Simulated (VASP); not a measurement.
# LuB2Os3 (P6/mmm) in VASP: single point with r2SCAN

Aim: the single point of LuB2Os3 with r2SCAN.

All numbers are computed with VASP 6.6.1; they aren't measurements. Logs are shortened: lines on timing, memory, paths and dates and some standing lists are left out, and cuts for length are marked.

### 1 The cell of the first run

Symmetry: P6/mmm, No. 191, hexagonal system. The conventional cell has a = 5.488 Å, b = 5.488 Å, c = 3.014 Å, α = 90.00°, β = 90.00°, γ = 120.00°. Within 4.0 Å of Lu (site symmetry 6/mmm) lie 2 Lu at 3.01 Å and 12 Os at 3.13 Å and 6 B at 3.17 Å. B (site symmetry -6m2) has 6 Os at 2.19 Å and 5 B at 3.01 to 3.17 Å and 3 Lu at 3.17 Å within 3.2 Å. Os (site symmetry mmm) has 4 B at 2.19 Å and 6 Os at 2.74 to 3.01 Å and 4 Lu at 3.13 Å within 3.2 Å.

### 2 Single point, r2SCAN

The input, POSCAR:

```
LuB2Os3
1.0
   -2.7439682305     -4.7526923837     -3.0139023761
   -2.7439682254      4.7526923866     -3.0139023761
    5.4879364559     -0.0000000029     -3.0139023761
Lu B Os
3 6 9
Direct
    0.3333333333      0.3333333333      0.3333333333
    1.0000000000      1.0000000000      0.0000000000
    0.6666666667      0.6666666667      0.6666666667
    0.3333333333      0.0000000000      0.6666666667
    1.0000000000      0.6666666667      0.3333333333
    0.6666666667      0.3333333333      0.0000000000
    1.0000000000      0.3333333333      0.6666666667
    0.6666666667      1.0000000000      0.3333333333
    0.3333333333      0.6666666667      0.0000000000
    0.3333333333      0.3333333333      0.8333333333
    1.0000000000      1.0000000000      0.5000000000
    0.6666666667      0.6666666667      0.1666666667
    0.1666666667      0.6666666667      0.6666666667
    0.8333333333      0.3333333333      0.3333333333
    0.5000000000      1.0000000000      0.0000000000
    1.0000000000      0.5000000000      0.0000000000
    0.6666666667      0.1666666667      0.6666666667
    0.3333333333      0.8333333333      0.3333333333
```

The input, INCAR.step1:

```
  PREC = Accurate
  ENCUT = 660
  ISMEAR = 0
  SIGMA = 0.05
  LREAL = False
  LASPH = True
  NELM = 120
  NBANDS = 98
  GGA = PE
  ALGO = Normal
  EDIFF = 1E-5
  LWAVE = True
  LCHARG = False
  GGA_COMPAT = False
```

The input, INCAR.step2:

```
  PREC = Accurate
  ENCUT = 660
  EDIFF = 1E-6
  ISMEAR = 0
  SIGMA = 0.05
  LREAL = False
  LASPH = True
  NELM = 120
  ALGO = Normal
  ISIF = 2
  LWAVE = False
  LCHARG = True
  METAGGA = R2SCAN
  LMIXTAU = True
  LELF = True
  LVHAR = True
  NBANDS = 98
  ISTART = 1
  GGA_COMPAT = False
```

The input, KPOINTS:

```
Automatic mesh
0
Gamma
  4 4 4
  0.5 0.5 0.5
```

Potentials or basis: VASP PAW PBE potentials, release 64 (Lu, B, Os).

The run is started by

```
cat potpaw_PBE.64/Lu/POTCAR potpaw_PBE.64/B/POTCAR potpaw_PBE.64/Os/POTCAR > POTCAR
cp INCAR.step1 INCAR
mpirun -np 1 vasp_std > vasp.out
cp INCAR.step2 INCAR
mpirun -np 1 vasp_std > vasp.out
```

OUTCAR:

```text
PREC = Accurate
   ENCUT = 660
   EDIFF = 1E-6
   ISMEAR = 0
   LREAL = False
   LASPH = True
   NELM = 120
   ISIF = 2
   METAGGA = R2SCAN
   ISTART = 1

 ion  position               nearest neighbor table
   1  0.333  0.333  0.333-   2 3.01   3 3.01  16 3.13  11 3.13  15 3.13  18 3.13  18 3.13  10 3.13
                            10 3.13  14 3.13  14 3.13  17 3.13  12 3.13  13 3.13
   2  0.000  0.000  0.000-   1 3.01   3 3.01  17 3.13  18 3.13  10 3.13  12 3.13  13 3.13  14 3.13
                            16 3.13  16 3.13  11 3.13  11 3.13  15 3.13  15 3.13
   3  0.667  0.667  0.667-   2 3.01   1 3.01  16 3.13  11 3.13  15 3.13  17 3.13  17 3.13  12 3.13
                            12 3.13  13 3.13  13 3.13  18 3.13  10 3.13  14 3.13
   4  0.333  0.000  0.667-  13 2.19  10 2.19  15 2.19  11 2.19  17 2.19  18 2.19
   5  0.000  0.667  0.333-  12 2.19  18 2.19  11 2.19  16 2.19  13 2.19  14 2.19
   6  0.667  0.333  0.000-  14 2.19  17 2.19  15 2.19  16 2.19  10 2.19  12 2.19
   7  0.000  0.333  0.667-  10 2.19  17 2.19  11 2.19  16 2.19  13 2.19  14 2.19
   8  0.667  0.000  0.333-  14 2.19  12 2.19  15 2.19  11 2.19  17 2.19  18 2.19
   9  0.333  0.667  0.000-  13 2.19  18 2.19  15 2.19  16 2.19  10 2.19  12 2.19
  10  0.333  0.333  0.833-   4 2.19   7 2.19   6 2.19   9 2.19  15 2.74  13 2.74  17 2.74  16 2.74
                            11 3.01  12 3.01   2 3.13   1 3.13   1 3.13   3 3.13
  11  0.000  0.000  0.500-   5 2.19   7 2.19   4 2.19   8 2.19  13 2.74  14 2.74  17 2.74  18 2.74
                            10 3.01  12 3.01   1 3.13   3 3.13   2 3.13   2 3.13
  12  0.667  0.667  0.167-   8 2.19   5 2.19   6 2.19   9 2.19  15 2.74  14 2.74  18 2.74  16 2.74
                            11 3.01  10 3.01   2 3.13   3 3.13   3 3.13   1 3.13
  13  0.167  0.667  0.667-   4 2.19   9 2.19   7 2.19   5 2.19  11 2.74  10 2.74  16 2.74  18 2.74
                            15 3.01  14 3.01   2 3.13   3 3.13   3 3.13   1 3.13
  14  0.833  0.333  0.333-   6 2.19   8 2.19   7 2.19   5 2.19  11 2.74  12 2.74  16 2.74  17 2.74
                            15 3.01  13 3.01   2 3.13   1 3.13   1 3.13   3 3.13
  15  0.500  0.000  0.000-   4 2.19   6 2.19   8 2.19   9 2.19  10 2.74  12 2.74  17 2.74  18 2.74
                            13 3.01  14 3.01   1 3.13   3 3.13   2 3.13   2 3.13
  16  0.000  0.500  0.000-   5 2.19   6 2.19   7 2.19   9 2.19  13 2.74  14 2.74  10 2.74  12 2.74
                            17 3.01  18 3.01   1 3.13   3 3.13   2 3.13   2 3.13
  17  0.667  0.167  0.667-   6 2.19   7 2.19   4 2.19   8 2.19  14 2.74  15 2.74  10 2.74  11 2.74
                            16 3.01  18 3.01   2 3.13   3 3.13   3 3.13   1 3.13
  18  0.333  0.833  0.333-   5 2.19   9 2.19   8 2.19   4 2.19  13 2.74  15 2.74  12 2.74  11 2.74
                            16 3.01  17 3.01   2 3.13   1 3.13   1 3.13   3 3.13

  LATTYP: Found a trigonal (rhomboedric) cell.
 ALAT       =     6.2610745145
 COS(alpha) =    -0.1524223233

  Lattice vectors:

 A1 = (  -2.7439682305,  -4.7526923837,  -3.0139023761)
 A2 = (  -2.7439682254,   4.7526923866,  -3.0139023761)
 A3 = (   5.4879364559,  -0.0000000029,  -3.0139023761)

Analysis of symmetry for initial positions (statically):
=====================================================================
 Subroutine PRICEL returns following result:

  LATTYP: Found a hexagonal cell.
 ALAT       =     5.4879364559
 C/A-ratio  =     0.5491868210

  Lattice vectors:

 A1 = (  -2.7439682305,  -4.7526923837,   0.0000000006)
 A2 = (  -2.7439682254,   4.7526923866,  -0.0000000003)
 A3 = (   0.0000000000,   0.0000000000,  -3.0139023758)

   3 primitive cells build up your supercell.

 Routine SETGRP: Setting up the symmetry group for a
 trigonal (rhombohedral) supercell.

 Subroutine GETGRP returns: Found 12 space group operations
 (whereof 12 operations were pure point group operations)
 out of a pool of 12 trial point group operations.

The static configuration has the point symmetry D_3d.

Analysis of symmetry for dynamics (positions and initial velocities):
=====================================================================
 Subroutine PRICEL returns following result:

  LATTYP: Found a hexagonal cell.
 ALAT       =     5.4879364559
 C/A-ratio  =     0.5491868210

  Lattice vectors:

 A1 = (  -2.7439682305,  -4.7526923837,   0.0000000006)
 A2 = (  -2.7439682254,   4.7526923866,  -0.0000000003)
 A3 = (   0.0000000000,   0.0000000000,  -3.0139023758)

   3 primitive cells build up your supercell.

 Routine SETGRP: Setting up the symmetry group for a
 trigonal (rhombohedral) supercell.

 Subroutine GETGRP returns: Found 12 space group operations
[... 51 lines left out ...]
    -0.015184821 -0.026300882 -0.027649646     0.250000000 -0.000000000  0.000000000
    -0.015184821  0.026300882 -0.027649646    -0.000000000  0.250000000 -0.000000000
     0.030369642 -0.000000000 -0.027649646    -0.000000000  0.000000000  0.250000000

  Length of vectors
     0.041070891  0.041070891  0.041070891

  Shift w.r.t. Gamma in fractional coordinates (k-lattice)
     0.500000000  0.500000000  0.500000000

 Subroutine IBZKPT returns following result:
 ===========================================

 Found     10 irreducible k-points:

 Following reciprocal coordinates:
            Coordinates               Weight
  0.125000  0.125000  0.125000      2.000000
  0.375000  0.125000  0.125000      6.000000
 -0.375000  0.125000  0.125000      6.000000
 -0.125000  0.125000  0.125000      6.000000
  0.375000  0.375000  0.125000      6.000000
 -0.375000  0.375000  0.125000     12.000000
 -0.125000  0.375000  0.125000     12.000000
 -0.375000 -0.375000  0.125000      6.000000
  0.375000  0.375000  0.375000      2.000000
 -0.375000  0.375000  0.375000      6.000000
   k-points           NKPTS =     10   k-points in BZ     NKDIM =     10   number of bands    NBANDS=     98
   number of dos      NEDOS =    301   number of ions     NIONS =     18
   total plane-waves  NPLWV = 157464
   dimension x,y,z NGX =    54 NGY =   54 NGZ =   54
   dimension x,y,z NGXF=   108 NGYF=  108 NGZF=  108
   ions per type =               3   6   9
   NGX,Y,Z   is equivalent  to a cutoff of  14.34, 14.34, 14.34 a.u.
   NGXF,Y,Z  is equivalent  to a cutoff of  28.68, 28.68, 28.68 a.u.
 SYSTEM =  unknown system
   PREC   = accura    normal or accurate (medium, high low for compatibility)
   ISTART =      1    job   : 0-new  1-cont  2-samecut
   ICHARG =      0    charge: 1-file 2-atom 10-const
   ISPIN  =      1    spin polarized calculation?
   LNONCOLLINEAR =      F non collinear calculations
   LSORBIT =      F    spin-orbit coupling
   LASPH  =      T    aspherical Exc in radial PAW
   ENCUT  =  660.0 eV  48.51 Ry    6.96 a.u.  13.12 13.12 13.12*2*pi/ulx,y,z
   NELM   =    120;   NELMIN=  2; NELMDL=  0     # of ELM steps
   EDIFF  = 0.1E-05   stopping-criterion for ELM
   LREAL  =      F    real-space projection
   EDIFFG = 0.1E-04   stopping-criterion for IOM
   NSW    =      0    number of steps for IOM
   IBRION =     -1    ionic relax: 0-MD 1-quasi-New 2-CG
   NFREE  =      0    steps in history (QN), initial steepest desc. (CG)
   ISIF   =      2    stress and relaxation
   ISYM   =      2    0-nonsym 1-usesym 2-fastsym
   POTIM  = 0.5000    time-step for ionic-motion
   TEBEG  =    0.0;   TEEND  =   0.0 temperature during run
   PSTRESS=    0.0 pullay stress
   NELECT =     165.0000    total number of electrons
   NUPDOWN=      -1.0000    fix difference up-down
   EMIN   =  10.00;   EMAX   =-10.00  energy-range for DOS
   EFERMI =   0.00;   METHOD = LEGACY
   ISMEAR =     0;   SIGMA  =   0.05  broadening in eV -4-tet -1-fermi 0-gaus
   EFERMI_NEDOS =   21; number of points for ismear=-14 and -15
   IALGO  =     38    algorithm
   IMIX   =      4    mixing-type and parameters
     AMIX     =   0.40;   BMIX     =  1.00
     AMIX_MAG =   1.60;   BMIX_MAG =  1.00
  volume/ion in A,a.u.               =      13.10        88.41
  Fermi-wavevector in a.u.,A,eV,Ry     =   1.453348  2.746430 28.738520  2.112222
  Thomas-Fermi vector in A             =   2.570625
   LORBIT       =      0    0 simple, 1 ext, 2 COOP (PROOUT), +10 PAW based schemes
   METAGGA = R2SCAN    functional components
   LHFCALC =     F    Hartree Fock is set to
   AEXX    =    0.0000 exact exchange contribution
   IVDW    =     0    specifies the selected vdW correction
   LEPSILON=     F    determine dielectric tensor
   LRPA    =     F    only Hartree local field effects (RPA)
 non-spin polarized calculation
 Gauss-broadening in eV      SIGMA  =   0.05
  energy-cutoff  :      660.00
  volume of cell :      235.83
 maximum number of plane-waves:      9097
 NGX is ok and might be reduce to    54
   NGX = 27   NGY = 27   NGZ = 27

 number of electron     164.9999991 magnetization

 Free energy of the ion-electron system (eV)
  ---------------------------------------------------
  ext. energy  EPLUGINS =         0.00000000
  ---------------------------------------------------
  free energy    TOTEN  =      -642.04475275 eV

  energy without entropy =     -642.03915600  energy(sigma->0) =     -642.04195438

 E-fermi :   6.7190     XC(G=0): -14.2255

 val. band max:        6.6847158423   @ k =   0.3750   0.3750   0.1250
 cond. band min:       6.7455376261   @ k =   0.3750   0.3750   0.3750
 fundamental gap:      0.0608217839
 Fermi energy:         6.7189697524

 k-point     1 :       0.1250    0.1250    0.1250
  band No.  band energies     occupation
      1     -50.6401      2.00000
      2     -50.6267      2.00000
      3     -50.5906      2.00000
      4     -21.2628      2.00000
      5     -20.7284      2.00000
      6     -20.6329      2.00000
[... 959 lines left out ...]
     93       9.6760      0.00000
     94      10.0453      0.00000
 [bands above 94 left out]

------------------------ aborting loop because EDIFF is reached ----------------------------------------

  FORCE on cell =-STRESS in cart. coord.  units (eV):
  Direction    XX          YY          ZZ          XY          YZ          ZX
  --------------------------------------------------------------------------------------
  -------------------------------------------------------------------------------------
  Total        2.4999974      2.4999974      1.2525880      0.0000000      0.0000000      0.0000000
  in kB       16.9844280     16.9844280      8.5098052      0.0000000      0.0000000      0.0000000
  external PRESSURE =      14.1595537 kB  Pullay stress =       0.0000000 kB

 VOLUME and BASIS-vectors are now :
 -----------------------------------------------------------------------------
  energy-cutoff  :      660.00
  volume of cell :      235.83
      direct lattice vectors                 reciprocal lattice vectors
    -2.743968231 -4.752692384 -3.013902376    -0.060739284 -0.105203527 -0.110598583
    -2.743968225  4.752692387 -3.013902376    -0.060739284  0.105203527 -0.110598583
     5.487936456 -0.000000003 -3.013902376     0.121478569 -0.000000000 -0.110598583

 POSITION                                       TOTAL-FORCE (eV/Angst)
 -----------------------------------------------------------------------------------
      0.00000     -0.00000     -3.01390        -0.000000     -0.000000     -0.000000
      0.00000      0.00000      0.00000        -0.000000     -0.000000      0.000000
     -0.00000     -0.00000     -6.02780        -0.000000      0.000000      0.000000
      2.74397     -1.58423     -3.01390         0.000000      0.000000     -0.000000
      0.00000      3.16846     -3.01390         0.000000      0.000000     -0.000000
     -2.74397     -1.58423     -3.01390         0.000000      0.000000     -0.000000
[... 10 lines left out ...]
      1.37198     -2.37635     -4.52085         0.000000      0.000000     -0.000000
     -1.37198      2.37635     -4.52085         0.000000     -0.000000      0.000000
 -----------------------------------------------------------------------------------
    total drift:                                0.000000      0.000000     -0.000000

  FREE ENERGIE OF THE ION-ELECTRON SYSTEM (eV)
  ---------------------------------------------------
  free  energy   TOTEN  =      -642.0447527533 eV

  energy  without entropy=     -642.0391560004  energy(sigma->0) =     -642.04195438
```

Run time: 52 min. Hardware: 1 thread of Intel Xeon 8259CL, shared host; peak memory 0.6 GiB.

Results:

* Free energy: -642.0448 eV
* Pressure: 1.4 GPa
* Band gap on the k mesh: zero (an odd number of electrons rules out a gap without spin polarisation)

Caveat: the PAW data sets were made with another functional, which shifts forces and pressure a little; spin-orbit coupling is left out, which moves the levels of the heavy elements.

The gap in the log of VASP goes by the Fermi energy; the results here count the filled bands.